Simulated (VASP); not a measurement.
Write the native input for VASP 6.6.1 that does the following.

| Property | Result |
| --- | --- |
| Task | work function |
| Functional | PBE |
| Potentials or basis | VASP PAW PBE potentials, release 64 (S, Ta_pv, In_d) |
| Cutoff | 520 eV |
| k mesh | 9 × 9 × 1 |
| Occupations | fermi-dirac, width 0.05 eV |
| Spin | no spin polarisation |
| Dipole correction | yes |
| Further INCAR settings | ALGO = Fast; EDIFF = 1e-07; EFIELD = -0.1 |

The structure of Ta2InS4 lies in POSCAR:

```
Ta2InS4
1.0
    3.3157507391      0.0000000000      0.0000000000
   -1.6578753696      2.8715243727      0.0000000000
    0.0000000000      0.0000000000     26.9367971823
S Ta In
4 2 1
Direct
    0.6666666700      0.3333333400      0.2784295382
    0.6666666700      0.3333333400      0.3937510069
    0.6666666700      0.3333333400      0.6062489931
    0.6666666700      0.3333333400      0.7215704618
    0.0000000000      0.0000000000      0.3360902725
    0.0000000000      0.0000000000      0.6639097275
    0.6666666700      0.3333333400      0.5000000000
```

These files were run (other wordings do the same):

INCAR

```
  PREC = Accurate
  ENCUT = 520
  EDIFF = 1E-7
  ISMEAR = -1
  SIGMA = 0.05
  LREAL = False
  LASPH = True
  NELM = 80
  ALGO = Fast
  ISIF = 2
  LWAVE = False
  LCHARG = False
  LDIPOL = True
  IDIPOL = 3
  DIPOL = 0.5 0.5 0.500
  GGA = PE
  EFIELD = -0.1
  LVHAR = True
  LVACPOTAV = True
```

KPOINTS

```
Automatic mesh
0
Gamma
  9 9 1
```

Potentials or basis: VASP PAW PBE potentials, release 64 (S, Ta_pv, In_d).

Command:

```bash
$ cat potpaw_PBE.64/S/POTCAR potpaw_PBE.64/Ta_pv/POTCAR potpaw_PBE.64/In_d/POTCAR > POTCAR
$ mpirun -np 1 vasp_std > vasp.out
```

It gave:

The largest force is 0.314 eV/Å and the band gap on the k mesh is none (metal or under the smearing width). The work function of the upper face is 6.17 eV and the work function of the lower face is 5.32 eV.

It took 5.9 min on 1 thread of Intel(R) Xeon(R) 6975P-C (Granite Rapids), with other jobs on the host, peak memory 0.46 GiB.
